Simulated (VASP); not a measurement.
# ZrZn (Pm-3m) in VASP: a series of runs

The runs below take ZrZn through single point, with r2SCAN.

Everything below comes from runs of VASP 6.6.1. Logs are shortened: lines on timing, memory, paths and dates and some standing lists are left out, and cuts for length are marked.

## (1) The cell of the first run

It takes space group Pm-3m (No. 221, cubic). Conventional cell: a = 3.279 Å, b = 3.279 Å, c = 3.279 Å, α = 90.00°, β = 90.00°, γ = 90.00°. Within 3.7 Å of Zr (site symmetry m-3m) lie 8 Zn at 2.84 Å and 6 Zr at 3.28 Å. Zn (site symmetry m-3m) has 8 Zr at 2.84 Å and 6 Zn at 3.28 Å within 3.7 Å.

## (2) Single point, r2SCAN

Contents of POSCAR:

```
ZrZn
1.0
    3.2790001400      0.0000000000      0.0000000000
    0.0000000000      3.2790001400      0.0000000000
    0.0000000000      0.0000000000      3.2790001400
Zr Zn
1 1
Direct
    0.5000000000      0.5000000000      0.5000000000
    0.0000000000      0.0000000000      0.0000000000
```

Contents of INCAR.step1:

```
PREC     = Accurate       # precision mode
ENCUT    = 520            # plane-wave cutoff, eV
ISMEAR   = -1             # smearing method
SIGMA    = 0.1            # smearing width, eV
LREAL    = False          # projectors in reciprocal space
LASPH    = True           # aspherical terms in the spheres
NELM     = 100            # most SCF steps
NBANDS   = 19             # bands
GGA      = PE             # functional
ALGO     = Normal         # electronic algorithm
EDIFF    = 1E-4           # SCF threshold, eV
LWAVE    = True           # write WAVECAR
LCHARG   = False          # write CHGCAR
```

Contents of INCAR.step2:

```
PREC     = Accurate       # precision mode
ENCUT    = 520            # plane-wave cutoff, eV
EDIFF    = 1E-6           # SCF threshold, eV
ISMEAR   = -1             # smearing method
SIGMA    = 0.1            # smearing width, eV
LREAL    = False          # projectors in reciprocal space
LASPH    = True           # aspherical terms in the spheres
NELM     = 100            # most SCF steps
ALGO     = Normal         # electronic algorithm
ISIF     = 2              # what is computed and relaxed
LWAVE    = False          # write WAVECAR
LCHARG   = False          # write CHGCAR
METAGGA  = R2SCAN         # meta-GGA
LMIXTAU  = True         
NBANDS   = 19             # bands
ISTART   = 1
```

Contents of KPOINTS:

```
regular mesh
0
Gamma
  10 10 10
```

Potentials or basis: VASP PAW PBE potentials, release 64 (Zr_sv, Zn).

Started as:

```bash
> cat potpaw_PBE.64/Zr_sv/POTCAR potpaw_PBE.64/Zn/POTCAR > POTCAR
> cp INCAR.step1 INCAR
> mpirun -np 1 vasp_std > vasp.out
> cp INCAR.step2 INCAR
> mpirun -np 1 vasp_std > vasp.out
```

OUTCAR:

```text
PREC = Accurate
   ENCUT = 520
   EDIFF = 1E-6
   ISMEAR = -1
   LREAL = False
   LASPH = True
   NELM = 100
   ISIF = 2
   METAGGA = R2SCAN
   ISTART = 1

 ion  position               nearest neighbor table
   1  0.500  0.500  0.500-   2 2.84   2 2.84   2 2.84   2 2.84   2 2.84   2 2.84   2 2.84   2 2.84

   2  0.000  0.000  0.000-   1 2.84   1 2.84   1 2.84   1 2.84   1 2.84   1 2.84   1 2.84   1 2.84

  LATTYP: Found a simple cubic cell.
 ALAT       =     3.2790001400

  Lattice vectors:

 A1 = (   3.2790001400,   0.0000000000,   0.0000000000)
 A2 = (   0.0000000000,   3.2790001400,   0.0000000000)
 A3 = (   0.0000000000,   0.0000000000,   3.2790001400)

Analysis of symmetry for initial positions (statically):
=====================================================================
 Subroutine PRICEL returns:
 Original cell was already a primitive cell.

 Routine SETGRP: Setting up the symmetry group for a
 simple cubic supercell.

 Subroutine GETGRP returns: Found 48 space group operations
 (whereof 48 operations were pure point group operations)
 out of a pool of 48 trial point group operations.

The static configuration has the point symmetry O_h .

Analysis of symmetry for dynamics (positions and initial velocities):
=====================================================================
 Subroutine PRICEL returns:
 Original cell was already a primitive cell.

 Routine SETGRP: Setting up the symmetry group for a
 simple cubic supercell.

 Subroutine GETGRP returns: Found 48 space group operations
 (whereof 48 operations were pure point group operations)
 out of a pool of 48 trial point group operations.

The dynamic configuration has the point symmetry O_h .

 Subroutine INISYM returns: Found 48 space group operations
 (whereof 48 operations are pure point group operations),
 and found     1 'primitive' translations

----------------------------------------------------------------------------------------

                                     Primitive cell

  volume of cell :      35.2553

  direct lattice vectors                    reciprocal lattice vectors
     3.279000140  0.000000000  0.000000000     0.304971015  0.000000000  0.000000000
     0.000000000  3.279000140  0.000000000     0.000000000  0.304971015  0.000000000
     0.000000000  0.000000000  3.279000140     0.000000000  0.000000000  0.304971015

  length of vectors
     3.279000140  3.279000140  3.279000140     0.304971015  0.304971015  0.304971015

  position of ions in fractional coordinates (direct lattice)
     0.500000000  0.500000000  0.500000000
     0.000000000  0.000000000  0.000000000

  ion indices of the primitive-cell ions
   primitive index   ion index
                 1           1
                 2           2

----------------------------------------------------------------------------------------

 KPOINTS: regular mesh

Automatic generation of k-mesh.
 Grid dimensions read from file:
 generate k-points for:   10   10   10

 Generating k-lattice:

  Cartesian coordinates                     Fractional coordinates (reciprocal lattice)
     0.030497101  0.000000000  0.000000000     0.100000000  0.000000000  0.000000000
     0.000000000  0.030497101  0.000000000     0.000000000  0.100000000  0.000000000
     0.000000000  0.000000000  0.030497101     0.000000000  0.000000000  0.100000000

  Length of vectors
     0.030497101  0.030497101  0.030497101

  Shift w.r.t. Gamma in fractional coordinates (k-lattice)
     0.000000000  0.000000000  0.000000000

 Subroutine IBZKPT returns following result:
 ===========================================

 Found     56 irreducible k-points:

 Following reciprocal coordinates:
            Coordinates               Weight
  0.000000  0.000000  0.000000      1.000000
  0.100000  0.000000  0.000000      6.000000
  0.200000  0.000000  0.000000      6.000000
  0.300000  0.000000  0.000000      6.000000
  0.400000  0.000000  0.000000      6.000000
  0.500000  0.000000  0.000000      3.000000
[... 16 lines left out ...]
  0.200000  0.100000  0.100000     24.000000
[... 48 lines left out ...]
  band No.  band energies     occupation
      1     -43.2328      2.00000
      2     -20.4282      2.00000
      3     -20.3756      2.00000
      4     -20.3756      2.00000
      5      -1.0980      2.00000
      6      -0.5074      2.00000
[... 11 lines left out ...]
     18      14.0338      0.00000
     19      20.3634      0.00000

 k-point     3 :       0.2000    0.0000    0.0000
  band No.  band energies     occupation
      1     -43.2225      2.00000
      2     -20.5538      2.00000
      3     -20.3652      2.00000
      4     -20.3652      2.00000
      5      -0.5879      2.00000
      6      -0.4652      2.00000
[... 11 lines left out ...]
     18      15.4267      0.00000
     19      18.8135      0.00000

 k-point     4 :       0.3000    0.0000    0.0000
  band No.  band energies     occupation
      1     -43.2096      2.00000
      2     -20.7054      2.00000
      3     -20.3525      2.00000
      4     -20.3525      2.00000
      5      -0.4126      2.00000
      6      -0.3271      2.00000
[... 11 lines left out ...]
     18      16.9705      0.00000
     19      17.5335      0.00000

 k-point     5 :       0.4000    0.0000    0.0000
  band No.  band energies     occupation
      1     -43.1992      2.00000
      2     -20.8252      2.00000
      3     -20.3421      2.00000
      4     -20.3421      2.00000
      5      -0.3696      2.00000
      6      -0.2385      2.00000
[... 11 lines left out ...]
     18      18.6078      0.00000
     19      18.6078      0.00000
[... 334 lines left out ...]
      2     -20.7917      2.00000
      3     -20.7917      2.00000
      4     -20.2930      2.00000
      5      -0.4883      2.00000
      6      -0.4669      2.00000
[... 11 lines left out ...]
     18      16.0635      0.00000
     19      16.6875      0.00000

 k-point    22 :       0.1000    0.1000    0.1000
  band No.  band energies     occupation
      1     -43.2250      2.00000
      2     -20.4267      2.00000
      3     -20.4160      2.00000
      4     -20.4160      2.00000
      5      -0.7506      2.00000
      6      -0.4473      2.00000
[... 11 lines left out ...]
     18      14.2320      0.00000
     19      20.7912      0.00000

 k-point    23 :       0.2000    0.1000    0.1000
  band No.  band energies     occupation
      1     -43.2147      2.00000
      2     -20.5439      2.00000
      3     -20.4108      2.00000
      4     -20.4053      2.00000
      5      -0.4137      2.00000
      6      -0.3978      2.00000
[... 11 lines left out ...]
     18      15.2506      0.00000
     19      19.5521      0.00000

 k-point    24 :       0.3000    0.1000    0.1000
  band No.  band energies     occupation
      1     -43.2020      2.00000
      2     -20.6931      2.00000
      3     -20.3964      2.00000
      4     -20.3919      2.00000
      5      -0.3719      2.00000
      6      -0.2858      2.00000
[... 11 lines left out ...]
     18      16.5149      0.00000
     19      18.6761      0.00000

 [... further k-points ...]

------------------------ aborting loop because EDIFF is reached ----------------------------------------

  FORCE on cell =-STRESS in cart. coord.  units (eV):
  Direction    XX          YY          ZZ          XY          YZ          ZX
  --------------------------------------------------------------------------------------
  -------------------------------------------------------------------------------------
  Total        1.1627808      1.1627808      1.1627808      0.0000000      0.0000000     -0.0000000
  in kB       52.8425950     52.8425950     52.8425950      0.0000000      0.0000000     -0.0000000
  external PRESSURE =      52.8425950 kB  Pullay stress =       0.0000000 kB

 VOLUME and BASIS-vectors are now :
 -----------------------------------------------------------------------------
  energy-cutoff  :      520.00
  volume of cell :       35.26
      direct lattice vectors                 reciprocal lattice vectors
     3.279000140  0.000000000  0.000000000     0.304971015  0.000000000  0.000000000
     0.000000000  3.279000140  0.000000000     0.000000000  0.304971015  0.000000000
     0.000000000  0.000000000  3.279000140     0.000000000  0.000000000  0.304971015

 POSITION                                       TOTAL-FORCE (eV/Angst)
 -----------------------------------------------------------------------------------
      1.63950      1.63950      1.63950         0.000000      0.000000      0.000000
      0.00000      0.00000      0.00000         0.000000      0.000000      0.000000
 -----------------------------------------------------------------------------------
    total drift:                                0.000000      0.000000     -0.000000

  FREE ENERGIE OF THE ION-ELECTRON SYSTEM (eV)
  ---------------------------------------------------
  free  energy   TOTEN  =       -32.2913926819 eV

  energy  without entropy=      -32.2706865829  energy(sigma->0) =      -32.28103963
```

It took 30 s on 1 thread of Intel Xeon 6975P-C (Granite Rapids), shared host; peak memory 0.17 GiB.

What came out:

- Free energy: -32.2914 eV
- Pressure: 5.3 GPa
- Band gap on the k mesh: zero (bands 12 and 13 overlap by 0.43 eV)

Caveat: the cell stands under pressure; the PAW data sets were made with another functional, which shifts forces and pressure a little.

## (3) Single point, r2SCAN

This run uses another cell than the first one, of 17.99 Å³/atom.

Contents of POSCAR:

```
ZrZn
1.0
    3.3016146500      0.0000000000      0.0000000000
    0.0000000000      3.3016146500      0.0000000000
    0.0000000000      0.0000000000      3.3016146500
Zr Zn
1 1
Direct
    0.5000000000      0.5000000000      0.5000000000
    0.0000000000      0.0000000000      0.0000000000
```

Contents of INCAR.step1:

```
ALGO     = Normal         # electronic algorithm
EDIFF    = 1E-4           # SCF threshold, eV
ENCUT    = 520            # plane-wave cutoff, eV
GGA      = PE             # functional
ISMEAR   = -1             # smearing method
LASPH    = T              # aspherical terms in the spheres
LCHARG   = F              # write CHGCAR
LREAL    = F              # projectors in reciprocal space
LWAVE    = T              # write WAVECAR
NBANDS   = 19             # bands
NELM     = 100            # most SCF steps
PREC     = Accurate       # precision mode
SIGMA    = 0.1            # smearing width, eV
```

Contents of INCAR.step2:

```
ALGO     = Normal         # electronic algorithm
EDIFF    = 1E-6           # SCF threshold, eV
ENCUT    = 520            # plane-wave cutoff, eV
ISIF     = 2              # what is computed and relaxed
ISMEAR   = -1             # smearing method
ISTART   = 1            
LASPH    = T              # aspherical terms in the spheres
LCHARG   = F              # write CHGCAR
LMIXTAU  = T            
LREAL    = F              # projectors in reciprocal space
LWAVE    = F              # write WAVECAR
METAGGA  = R2SCAN         # meta-GGA
NBANDS   = 19             # bands
NELM     = 100            # most SCF steps
PREC     = Accurate       # precision mode
SIGMA    = 0.1            # smearing width, eV
```

Contents of KPOINTS:

```
k-points
0
Gamma
  10 10 10
```

Potentials or basis: VASP PAW PBE potentials, release 64 (Zr_sv, Zn).

Started as:

```bash
> cat potpaw_PBE.64/Zr_sv/POTCAR potpaw_PBE.64/Zn/POTCAR > POTCAR
> cp INCAR.step1 INCAR
> mpirun -np 1 vasp_std > vasp.out
> cp INCAR.step2 INCAR
> mpirun -np 1 vasp_std > vasp.out
```

It took 58 s on 1 thread of Intel Xeon 6975P-C (Granite Rapids), shared host; peak memory 0.19 GiB.

The run converged. Its results:

```
Free energy            : -32.3091 eV
Pressure               : 2.6 GPa
Band gap on the k mesh : zero (bands 12 and 13 overlap by 0.43 eV)
```

Levels at points of the mesh, in eV from the Fermi level:
```csv
k point,band 9,band 10,band 11,band 12,band 13,band 14,band 15,band 16
"(0.00, 0.00, 0.00)",-7.30,-7.30,-1.00,-1.00,3.90,3.90,3.90,5.90
"(0.50, 0.00, 0.00)",-7.26,-4.53,-4.40,-0.67,0.89,0.89,3.97,5.55
"(0.50, 0.50, 0.00)",-7.10,-4.60,-0.43,-0.43,-0.42,2.36,2.36,5.19
"(0.50, 0.50, 0.50)",-7.09,-2.94,-2.94,-2.94,0.64,5.34,5.34,6.19
```

Caveat: the PAW data sets were made with another functional, which shifts forces and pressure a little.

## (4) Single point, r2SCAN

This run uses another cell than the first one, of 18.36 Å³/atom.

Contents of POSCAR:

```
ZrZn
1.0
    3.3239235400      0.0000000000      0.0000000000
    0.0000000000      3.3239235400      0.0000000000
    0.0000000000      0.0000000000      3.3239235400
Zr Zn
1 1
Direct
    0.5000000000      0.5000000000      0.5000000000
    0.0000000000      0.0000000000      0.0000000000
```

Contents of INCAR.step1:

```
SYSTEM = ZrZn
PREC = Accurate ; ENCUT = 520
ISMEAR = -1 ; SIGMA = 0.1
LREAL = .False. ; LASPH = .True.
NELM = 60 ; NBANDS = 19
GGA = PE ; ALGO = Normal
EDIFF = 1E-4 ; LWAVE = .True.
LCHARG = .False.
```

Contents of INCAR.step2:

```
SYSTEM = ZrZn
PREC = Accurate ; ENCUT = 520
EDIFF = 1E-7 ; ISMEAR = -1
SIGMA = 0.1 ; LREAL = .False.
LASPH = .True. ; NELM = 60
ALGO = Normal ; ISIF = 2
LWAVE = .False. ; LCHARG = .False.
METAGGA = R2SCAN ; LMIXTAU = .True.
NBANDS = 19 ; ISTART = 1
```

Contents of KPOINTS:

```
Automatic mesh
0
Gamma
  10 10 10
  0 0 0
```

Started as:

```bash
> cat potpaw_PBE.64/Zr_sv/POTCAR potpaw_PBE.64/Zn/POTCAR > POTCAR
> cp INCAR.step1 INCAR
> mpirun -np 1 vasp_std > vasp.out
> cp INCAR.step2 INCAR
> mpirun -np 1 vasp_std > vasp.out
```

Run time: 61 s. Hardware: 1 thread of Intel Xeon 6975P-C (Granite Rapids), shared host; peak memory 0.19 GiB.

It converged, with:

| Quantity | Value |
| --- | --- |
| Free energy | -32.3151 eV |
| Pressure | 0.1 GPa |
| Band gap on the k mesh | zero (bands 12 and 13 overlap by 0.43 eV) |

Levels at points of the mesh, in eV from the Fermi level:
| k point | band 8 | band 9 | band 10 | band 11 | band 12 | band 13 | band 14 | band 15 | band 16 | band 17 |
| --- | --- | --- | --- | --- | --- | --- | --- | --- | --- | --- |
| (0.00, 0.00, 0.00) | -7.26 | -7.26 | -7.26 | -0.98 | -0.98 | 3.81 | 3.81 | 3.81 | 5.80 | 5.80 |
| (0.50, 0.00, 0.00) | -7.31 | -7.22 | -4.53 | -4.35 | -0.64 | 0.89 | 0.89 | 3.88 | 5.41 | 9.03 |
| (0.50, 0.50, 0.00) | -7.42 | -7.07 | -4.54 | -0.45 | -0.45 | -0.43 | 2.31 | 2.31 | 5.06 | 7.37 |
| (0.50, 0.50, 0.50) | -7.06 | -7.06 | -2.86 | -2.86 | -2.86 | 0.58 | 5.20 | 5.20 | 6.04 | 6.04 |

Caveat: the PAW data sets were made with another functional, which shifts forces and pressure a little.

## (5) Single point, r2SCAN

This run uses another cell than the first one, of 18.73 Å³/atom.

Contents of POSCAR:

```
ZrZn
1.0
    3.3459369200      0.0000000000      0.0000000000
    0.0000000000      3.3459369200      0.0000000000
    0.0000000000      0.0000000000      3.3459369200
Zr Zn
1 1
Direct
    0.5000000000      0.5000000000      0.5000000000
    0.0000000000      0.0000000000      0.0000000000
```

Contents of INCAR.step1:

```
ALGO     = Normal         # electronic algorithm
EDIFF    = 1E-4           # SCF threshold, eV
ENCUT    = 520            # plane-wave cutoff, eV
GGA      = PE             # functional
ISMEAR   = -1             # smearing method
LASPH    = T              # aspherical terms in the spheres
LCHARG   = F              # write CHGCAR
LREAL    = F              # projectors in reciprocal space
LWAVE    = T              # write WAVECAR
NBANDS   = 19             # bands
NELM     = 60             # most SCF steps
PREC     = Accurate       # precision mode
SIGMA    = 0.1            # smearing width, eV
```

Contents of INCAR.step2:

```
ALGO     = Normal         # electronic algorithm
EDIFF    = 1E-6           # SCF threshold, eV
ENCUT    = 520            # plane-wave cutoff, eV
ISIF     = 2              # what is computed and relaxed
ISMEAR   = -1             # smearing method
ISTART   = 1            
LASPH    = T              # aspherical terms in the spheres
LCHARG   = T              # write CHGCAR
LELF     = T              # ELF
LMIXTAU  = T            
LREAL    = F              # projectors in reciprocal space
LVHAR    = T            
LWAVE    = F              # write WAVECAR
METAGGA  = R2SCAN         # meta-GGA
NBANDS   = 19             # bands
NELM     = 60             # most SCF steps
PREC     = Accurate       # precision mode
SIGMA    = 0.1            # smearing width, eV
```

Contents of KPOINTS:

```
k-points
0
Gamma
  10 10 10
```

Started as:

```bash
> cat potpaw_PBE.64/Zr_sv/POTCAR potpaw_PBE.64/Zn/POTCAR > POTCAR
> cp INCAR.step1 INCAR
> mpirun -np 1 vasp_std > vasp.out
> cp INCAR.step2 INCAR
> mpirun -np 1 vasp_std > vasp.out
```

Run time: 61 s. Hardware: 1 thread of Intel Xeon 6975P-C (Granite Rapids), shared host; peak memory 0.19 GiB.

It converged, with:

```
Free energy            : -32.3103 eV
Pressure               : -2.1 GPa
Band gap on the k mesh : zero (bands 12 and 13 overlap by 0.43 eV)
```

Levels at points of the mesh, in eV from the Fermi level:
| k point | band 10 | band 11 | band 12 | band 13 | band 14 | band 15 |
| --- | --- | --- | --- | --- | --- | --- |
| (0.00, 0.00, 0.00) | -7.23 | -0.96 | -0.96 | 3.72 | 3.72 | 3.72 |
| (0.50, 0.00, 0.00) | -4.52 | -4.30 | -0.62 | 0.88 | 0.88 | 3.80 |
| (0.50, 0.50, 0.00) | -4.49 | -0.47 | -0.47 | -0.44 | 2.26 | 2.26 |
| (0.50, 0.50, 0.50) | -2.79 | -2.79 | -2.79 | 0.52 | 5.07 | 5.07 |

Caveat: the PAW data sets were made with another functional, which shifts forces and pressure a little.

## (6) Overview

| cell | gap on the mesh (eV) | pressure (GPa) |
| --- | --- | --- |
| a = 3.279 Å, 2 atoms | none | 5.3 |
| a = 3.302 Å, 2 atoms | none | 2.6 |
| a = 3.324 Å, 2 atoms | none | 0.1 |
| a = 3.346 Å, 2 atoms | none | -2.1 |

Alike in all rows: task single point; level r2SCAN; potentials or basis VASP PAW PBE potentials, release 64 (Zr_sv, Zn); no spin polarisation; k mesh 10 × 10 × 10; cutoff (eV) 520; smearing fermi-dirac 0.1 eV.

Caveats: the PAW data sets were made with another functional, which shifts forces and pressure a little; the cell stands under pressure (at least some runs).

Total energies depend on the potentials used, so only differences within one code and one set of settings carry meaning.
